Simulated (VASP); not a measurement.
# Si16C16N (a cell with a defect) in VASP: relaxation of the atoms with PBE

Aim: the relaxation of the atoms of Si16C16N (a cell with a defect) with PBE.

All numbers are computed with VASP 6.6.1; they aren't measurements. Logs are shortened: lines on timing, memory, paths and dates and some standing lists are left out, and cuts for length are marked.

## 1. The cell of the first run

The cell holds a defect, 33 atoms: a = 7.586 Å, b = 7.586 Å, c = 7.586 Å, α = 109.47°, β = 109.47°, γ = 109.47°.

## 2. Relaxation of the atoms, PBE, collinear spin, ferromagnetic start

INCAR

```
PREC = Accurate ; ENCUT = 520
EDIFF = 1E-7 ; ISMEAR = 0
SIGMA = 0.01 ; LREAL = Auto
LASPH = True ; NELM = 200
ALGO = Normal ; ISIF = 2
LWAVE = False ; LCHARG = False
ISPIN = 2 ; MAGMOM = 0 0 0 0 0 0 0 0 0 0 0 0 0 0 0 0 0.01 0.05 0.01 0.05 0.01 0.01 0.05 0.05 0.01 0.01 0.01 0.01 0.01 0.05 0.05 0.01 0.31
LORBIT = 11 ; NUPDOWN = 1.0
GGA = PE ; IBRION = 2
NSW = 100 ; EDIFFG = -0.03
GGA_COMPAT = False ; NELMIN = 4
```

KPOINTS

```
Automatic mesh
0
Gamma
  1 1 1
  0.25 0.25 0.25
```

POSCAR

```
Si16C16N
1.0
   -4.3797050000      4.3797050000     -4.3797050000
    4.3797050000      4.3797050000      4.3797050000
    4.3797050000     -4.3797050000     -4.3797050000
Si C N
16 16 1
Direct
    0.0000000000      0.0000000000      0.7500000000
    0.0000000000      0.2500000000      0.5000000000
    0.0000000000      0.5000000000      0.2500000000
    0.0000000000      0.7500000000      0.0000000000
    0.2500000000      0.0000000000      0.5000000000
    0.2500000000      0.2500000000      0.2500000000
    0.2500000000      0.5000000000      0.0000000000
    0.2500000000      0.7500000000      0.7500000000
    0.5000000000      0.0000000000      0.2500000000
    0.5000000000      0.2500000000      0.0000000000
    0.5000000000      0.5000000000      0.7500000000
    0.5000000000      0.7500000000      0.5000000000
    0.7500000000      0.0000000000      0.0000000000
    0.7500000000      0.2500000000      0.7500000000
    0.7500000000      0.5000000000      0.5000000000
    0.7500000000      0.7500000000      0.2500000000
    0.0000000000      0.0000000000      0.0000000000
    0.0000000000      0.2500000000      0.7500000000
    0.0000000000      0.5000000000      0.5000000000
    0.0000000000      0.7500000000      0.2500000000
    0.2500000000      0.0000000000      0.7500000000
    0.2500000000      0.2500000000      0.5000000000
    0.2500000000      0.5000000000      0.2500000000
    0.2500000000      0.7500000000      0.0000000000
    0.5000000000      0.0000000000      0.5000000000
    0.5000000000      0.2500000000      0.2500000000
    0.5000000000      0.5000000000      0.0000000000
    0.5000000000      0.7500000000      0.7500000000
    0.7500000000      0.0000000000      0.2500000000
    0.7500000000      0.2500000000      0.0000000000
    0.7500000000      0.5000000000      0.7500000000
    0.7500000000      0.7500000000      0.5000000000
    0.0000000000      0.5000000000      0.0000000000
```

Potentials or basis: VASP PAW PBE potentials, release 64 (Si, C, N).

The run is started by

```sh
$ cat potpaw_PBE.64/Si/POTCAR potpaw_PBE.64/C/POTCAR potpaw_PBE.64/N/POTCAR > POTCAR
$ mpirun -np 1 vasp_std > vasp.out
```

OUTCAR:

```text
PREC = Accurate
   ENCUT = 520
   EDIFF = 1E-7
   ISMEAR = 0
   LREAL = Auto
   LASPH = True
   NELM = 200
   ISIF = 2
   ISPIN = 2
   LORBIT = 11
   NUPDOWN = 1.0
   GGA = PE
   IBRION = 2
   NSW = 100
   EDIFFG = -0.03
   NELMIN = 4

 ion  position               nearest neighbor table
   1  0.000  0.000  0.750-  17 1.90  18 1.90  21 1.90  32 1.90   7 3.10  10 3.10  15 3.10  12 3.10
                            14 3.10   5 3.10   6 3.10   2 3.10   8 3.10  16 3.10   4 3.10  13 3.10
   2  0.000  0.250  0.500-  18 1.90  19 1.90  22 1.90  29 1.90   8 3.10  11 3.10  16 3.10   9 3.10
                            15 3.10   5 3.10   6 3.10   7 3.10   1 3.10  13 3.10   3 3.10  14 3.10
   3  0.000  0.500  0.250-  19 1.90  20 1.90  23 1.90  30 1.90  33 1.90  12 3.10   5 3.10  13 3.10
                            10 3.10   2 3.10   6 3.10   7 3.10   8 3.10   4 3.10  14 3.10  15 3.10
   4  0.000  0.750  0.000-  17 1.90  20 1.90  24 1.90  31 1.90  33 1.90   9 3.10   6 3.10  14 3.10
                            11 3.10   5 3.10   1 3.10   7 3.10   8 3.10   3 3.10  15 3.10  13 3.10
   5  0.250  0.000  0.500-  20 1.90  21 1.90  22 1.90  25 1.90  11 3.10  14 3.10   3 3.10  16 3.10
                             2 3.10   6 3.10   8 3.10   9 3.10  10 3.10   4 3.10   1 3.10  12 3.10
   6  0.250  0.250  0.250-  17 1.90  22 1.90  23 1.90  26 1.90  12 3.10  15 3.10   4 3.10  13 3.10
                             3 3.10   5 3.10   7 3.10   9 3.10  10 3.10   1 3.10  11 3.10   2 3.10
   7  0.250  0.500  0.000-  18 1.90  23 1.90  24 1.90  27 1.90  33 1.90  16 3.10   9 3.10   1 3.10
                            14 3.10   6 3.10   8 3.10   3 3.10  10 3.10  11 3.10   2 3.10  12 3.10
   8  0.250  0.750  0.750-  19 1.90  21 1.90  24 1.90  28 1.90  10 3.10  13 3.10   2 3.10  15 3.10
                             4 3.10   5 3.10   7 3.10   9 3.10   1 3.10   3 3.10  11 3.10  12 3.10
   9  0.500  0.000  0.250-  24 1.90  25 1.90  26 1.90  29 1.90   2 3.10  15 3.10   7 3.10   4 3.10
[... 18 lines left out ...]
  20  0.000  0.750  0.250-   3 1.90   4 1.90   5 1.90  16 1.90
  21  0.250  0.000  0.750-   1 1.90   5 1.90   8 1.90  10 1.90
  22  0.250  0.250  0.500-   2 1.90   5 1.90   6 1.90  11 1.90
[... 9 lines left out ...]
  32  0.750  0.750  0.500-   1 1.90  12 1.90  15 1.90  16 1.90
  33  0.000  0.500  0.000-   3 1.90   4 1.90   7 1.90  14 1.90

  LATTYP: Found a body centered cubic cell.
 ALAT       =     8.7594100000

  Lattice vectors:

 A1 = (  -4.3797050000,   4.3797050000,  -4.3797050000)
 A2 = (   4.3797050000,   4.3797050000,   4.3797050000)
 A3 = (   4.3797050000,  -4.3797050000,  -4.3797050000)

Analysis of symmetry for initial positions (statically):
=====================================================================
 Subroutine PRICEL returns:
 Original cell was already a primitive cell.

 Routine SETGRP: Setting up the symmetry group for a
 body centered cubic supercell.

 Subroutine GETGRP returns: Found 24 space group operations
 (whereof  6 operations were pure point group operations)
 out of a pool of 48 trial point group operations.

The static configuration has the point symmetry C_3v.
 The point group associated with its full space group is T_d .

Analysis of symmetry for dynamics (positions and initial velocities):
=====================================================================
 Subroutine PRICEL returns:
 Original cell was already a primitive cell.

 Routine SETGRP: Setting up the symmetry group for a
 body centered cubic supercell.

 Subroutine GETGRP returns: Found 24 space group operations
 (whereof  6 operations were pure point group operations)
 out of a pool of 48 trial point group operations.

The dynamic configuration has the point symmetry C_3v.
 The point group associated with its full space group is T_d .

Analysis of structural, dynamic, and magnetic symmetry:
=====================================================================
 Subroutine PRICEL returns:
 Original cell was already a primitive cell.

 Routine SETGRP: Setting up the symmetry group for a
 body centered cubic supercell.

 Subroutine GETGRP returns: Found 24 space group operations
 (whereof  6 operations were pure point group operations)
 out of a pool of 48 trial point group operations.

The overall configuration has the point symmetry C_3v.
 The point group associated with its full space group is T_d .

 Subroutine INISYM returns: Found 24 space group operations
 (whereof  6 operations are pure point group operations),
 and found     1 'primitive' translations

----------------------------------------------------------------------------------------
[... 126 lines left out ...]
   LNONCOLLINEAR =      F non collinear calculations
   LSORBIT =      F    spin-orbit coupling
   LASPH  =      T    aspherical Exc in radial PAW
   ENCUT  =  520.0 eV  38.22 Ry    6.18 a.u.  14.10 14.10 14.10*2*pi/ulx,y,z
   NELM   =    200;   NELMIN=  4; NELMDL= -5     # of ELM steps
   EDIFF  = 0.1E-06   stopping-criterion for ELM
   LREAL  =      T    real-space projection
   EDIFFG = -.3E-01   stopping-criterion for IOM
   NSW    =    100    number of steps for IOM
   IBRION =      2    ionic relax: 0-MD 1-quasi-New 2-CG
   NFREE  =      1    steps in history (QN), initial steepest desc. (CG)
   ISIF   =      2    stress and relaxation
   ISYM   =      2    0-nonsym 1-usesym 2-fastsym
   POTIM  = 0.5000    time-step for ionic-motion
   TEBEG  =    0.0;   TEEND  =   0.0 temperature during run
   PSTRESS=    0.0 pullay stress
   NELECT =     133.0000    total number of electrons
   NUPDOWN=       1.0000    fix difference up-down
   EMIN   =  10.00;   EMAX   =-10.00  energy-range for DOS
   EFERMI =   0.00;   METHOD = LEGACY
   ISMEAR =     0;   SIGMA  =   0.01  broadening in eV -4-tet -1-fermi 0-gaus
   EFERMI_NEDOS =   21; number of points for ismear=-14 and -15
   IALGO  =     38    algorithm
   IMIX   =      4    mixing-type and parameters
     AMIX     =   0.40;   BMIX     =  1.00
     AMIX_MAG =   1.60;   BMIX_MAG =  1.00
  volume/ion in A,a.u.               =      10.18        68.72
  Fermi-wavevector in a.u.,A,eV,Ry     =   1.201971  2.271395 19.656791  1.444733
  Thomas-Fermi vector in A             =   2.337765
   LORBIT       =     11    0 simple, 1 ext, 2 COOP (PROOUT), +10 PAW based schemes
   GGA     = PE    functional components
   LHFCALC =     F    Hartree Fock is set to
   AEXX    =    0.0000 exact exchange contribution
   IVDW    =     0    specifies the selected vdW correction
   LEPSILON=     F    determine dielectric tensor
   LRPA    =     F    only Hartree local field effects (RPA)
 conjugate gradient relaxation of ions
 spin polarized calculation
 Gauss-broadening in eV      SIGMA  =   0.01
  energy-cutoff  :      520.00
  volume of cell :      336.04
 maximum number of plane-waves:      9024
 NGX is ok and might be reduce to    56
   NGX = 29   NGY = 29   NGZ = 29

--------------------------------------- Ionic step        1  -------------------------------------------

 number of electron     132.9999985 magnetization       1.0000027

 Free energy of the ion-electron system (eV)
  ---------------------------------------------------
  ext. energy  EPLUGINS =         0.00000000
  ---------------------------------------------------
  free energy    TOTEN  =      -239.22057258 eV

  energy without entropy =     -239.20514635  energy(sigma->0) =     -239.21285947

------------------------ aborting loop because EDIFF is reached ----------------------------------------

  FORCE on cell =-STRESS in cart. coord.  units (eV):
  Direction    XX          YY          ZZ          XY          YZ          ZX
  --------------------------------------------------------------------------------------
  -------------------------------------------------------------------------------------
  Total       11.8842803     11.8842803     11.8842803     -0.0000000      0.0000000      0.0000000
  in kB       56.6616087     56.6616087     56.6616087     -0.0000000      0.0000000      0.0000000
  external PRESSURE =      56.6616087 kB  Pullay stress =       0.0000000 kB
[... 389 lines left out ...]
--------------------------------------- Ionic step        7  -------------------------------------------

 number of electron     132.9999989 magnetization       1.0000000

 Free energy of the ion-electron system (eV)
  ---------------------------------------------------
  ext. energy  EPLUGINS =         0.00000000
  ---------------------------------------------------
  free energy    TOTEN  =      -239.98550262 eV

  energy without entropy =     -239.97007639  energy(sigma->0) =     -239.97778950

 E-fermi :   8.6947     XC(G=0): -11.3989

 val. band max:        8.4547250383   @ k =   0.2500   0.2500   0.2500
 cond. band min:       8.6977246897   @ k =   0.2500   0.2500   0.2500
 fundamental gap:      0.2429996514
 Fermi energy:         8.4577706703

 spin component 1

 k-point     1 :       0.2500    0.2500    0.2500
  band No.  band energies     occupation
      1      -9.1303      1.00000
      2      -6.1016      1.00000
      3      -6.1016      1.00000
      4      -6.1016      1.00000
      5      -4.8236      1.00000
      6      -3.5630      1.00000
[... 70 lines left out ...]
     77      12.6223      0.00000
     78      12.6223      0.00000
 Fermi energy:         8.6946790617

 spin component 2

 k-point     1 :       0.2500    0.2500    0.2500
  band No.  band energies     occupation
      1      -8.8077      1.00000
      2      -6.0716      1.00000
      3      -6.0716      1.00000
      4      -6.0716      1.00000
      5      -4.7483      1.00000
      6      -3.4906      1.00000
[... 70 lines left out ...]
     77      12.6945      0.00000
     78      12.6945      0.00000
 [bands above 78 left out]

------------------------ aborting loop because EDIFF is reached ----------------------------------------

  FORCE on cell =-STRESS in cart. coord.  units (eV):
  Direction    XX          YY          ZZ          XY          YZ          ZX
  --------------------------------------------------------------------------------------
  -------------------------------------------------------------------------------------
  Total       11.4170636     11.4170636     11.4170636      0.0000000      0.0000000     -0.0000000
  in kB       54.4340234     54.4340234     54.4340234      0.0000000      0.0000000     -0.0000000
  external PRESSURE =      54.4340234 kB  Pullay stress =       0.0000000 kB
[... 48 lines left out ...]
  FREE ENERGIE OF THE ION-ELECTRON SYSTEM (eV)
  ---------------------------------------------------
  free  energy   TOTEN  =      -239.9855026186 eV

  energy  without entropy=     -239.9700763866  energy(sigma->0) =     -239.97778950

 reached required accuracy - stopping structural energy minimisation

 total charge

# of ion       s       p       d       tot
------------------------------------------
    1        0.704   0.978   0.000   1.682
    2        0.704   0.978   0.000   1.682
    3        0.681   0.931   0.000   1.613
    4        0.681   0.931   0.000   1.613
    5        0.704   0.978   0.000   1.682
    6        0.704   0.978   0.000   1.682
[... 25 lines left out ...]
   32        0.833   1.724   0.000   2.557
   33        1.345   2.454   0.000   3.798
--------------------------------------------------
tot         25.939  45.045   0.000  70.984

 magnetization (x)

# of ion       s       p       d       tot
------------------------------------------
    1        0.000   0.003   0.000   0.003
    2        0.000   0.003   0.000   0.003
    3       -0.001   0.002   0.000   0.001
    4       -0.001   0.002   0.000   0.001
    5        0.000   0.003   0.000   0.003
    6        0.000   0.003   0.000   0.003
[... 25 lines left out ...]
   32        0.002   0.007   0.000   0.009
   33        0.006   0.263   0.000   0.269
--------------------------------------------------
tot          0.050   0.575   0.000   0.625
```

Wall time 30 min (1 thread of Intel Xeon 8259CL, shared host); peak memory 0.58 GiB.

What came out:

* Free energy: -239.9855 eV
* Energy gained by relaxing: 23.2 meV/atom
* Ionic steps: 7
* Pressure after relaxing: 5.4 GPa
* Largest force after relaxing: 0.023 eV/Å
* Net moment: 1.00 μB per cell
* Site moments: Si +0.00; C +0.01, +0.04 (each value once); N +0.27 μB
* Valence electrons inside the program's atomic spheres: Si 1.68, 1.61 (each value once); C 2.53, 2.51, 2.56 (each value once); N 3.80

Forces in eV/Å, atoms in the order of the input:
```
Si   0.015 -0.010 -0.010
Si   0.015  0.010  0.010
Si  -0.013  0.013  0.013
Si  -0.013 -0.013 -0.013
Si  -0.015  0.010 -0.010
Si  -0.010 -0.010  0.015
Si   0.013 -0.013  0.013
Si  -0.010 -0.015  0.010
Si   0.010 -0.015 -0.010
Si   0.010  0.015  0.010
Si   0.010 -0.010 -0.015
Si   0.010  0.010  0.015
Si  -0.010  0.015 -0.010
Si   0.013  0.013 -0.013
Si  -0.010  0.010 -0.015
Si  -0.015 -0.010  0.010
C   -0.002 -0.002 -0.002
C    0.012  0.000  0.000
C   -0.002  0.002  0.002
C   -0.012  0.000  0.000
C    0.000  0.000  0.000
C    0.000  0.000  0.000
C    0.000  0.000  0.012
C    0.000 -0.012  0.000
C    0.002  0.002 -0.002
C    0.000  0.000  0.000
C    0.002 -0.002  0.002
C    0.000  0.000  0.000
C    0.000  0.000  0.000
C    0.000  0.012  0.000
C    0.000  0.000 -0.012
C    0.000  0.000  0.000
N    0.000  0.000  0.000
```

Step by step:
| step | energy change (eV) | largest force (eV/Å) | pressure (GPa) |
| --- | --- | --- | --- |
| 1 | 0.0000 | 2.2564 | 5.67 |
| 2 | -0.6316 | 0.7679 | 5.44 |
| 3 | -0.6454 | 0.6694 | 5.38 |
| 4 | -0.7473 | 0.3670 | 5.41 |
| 5 | -0.7559 | 0.2327 | 5.39 |
| 6 | -0.7641 | 0.0551 | 5.43 |
| 7 | -0.7649 | 0.0232 | 5.44 |

Final structure:
```
Si C N
1.0
    -4.37971    4.37971   -4.37971
     4.37971    4.37971    4.37971
     4.37971   -4.37971   -4.37971
Si C N
16 16 1
Direct
  0.00000 0.99547 0.74841
  0.00000 0.24841 0.49547
  0.00000 0.50000 0.24849
  0.00000 0.74849 0.00000
  0.25293 0.00453 0.50453
  0.25159 0.24707 0.25159
  0.24849 0.50000 0.00000
  0.25159 0.75159 0.74707
  0.50453 0.00453 0.25293
  0.49547 0.24841 0.00000
  0.49547 0.50000 0.74841
  0.50453 0.75293 0.50453
  0.74841 0.99547 0.00000
  0.75151 0.25151 0.75151
  0.74841 0.50000 0.49547
  0.74707 0.75159 0.25159
  0.00000 0.00106 0.00000
  0.00000 0.23707 0.73707
  0.00000 0.50000 0.50106
  0.00000 0.76293 0.26293
  0.25000 0.00000 0.75000
  0.25000 0.25000 0.50000
  0.26293 0.50000 0.26293
  0.26293 0.76293 0.00000
  0.49894 0.99894 0.49894
  0.50000 0.25000 0.25000
  0.50106 0.50000 0.00000
  0.50000 0.75000 0.75000
  0.75000 0.00000 0.25000
  0.73707 0.23707 0.00000
  0.73707 0.50000 0.73707
  0.75000 0.75000 0.50000
  0.00000 0.50000 0.00000
```

Caveat: the k points lie up to 1.01 Å⁻¹ apart, too coarse for converged energies, forces and pressures; the total moment is fixed, so each spin has its own Fermi level and the state may be an excited one.
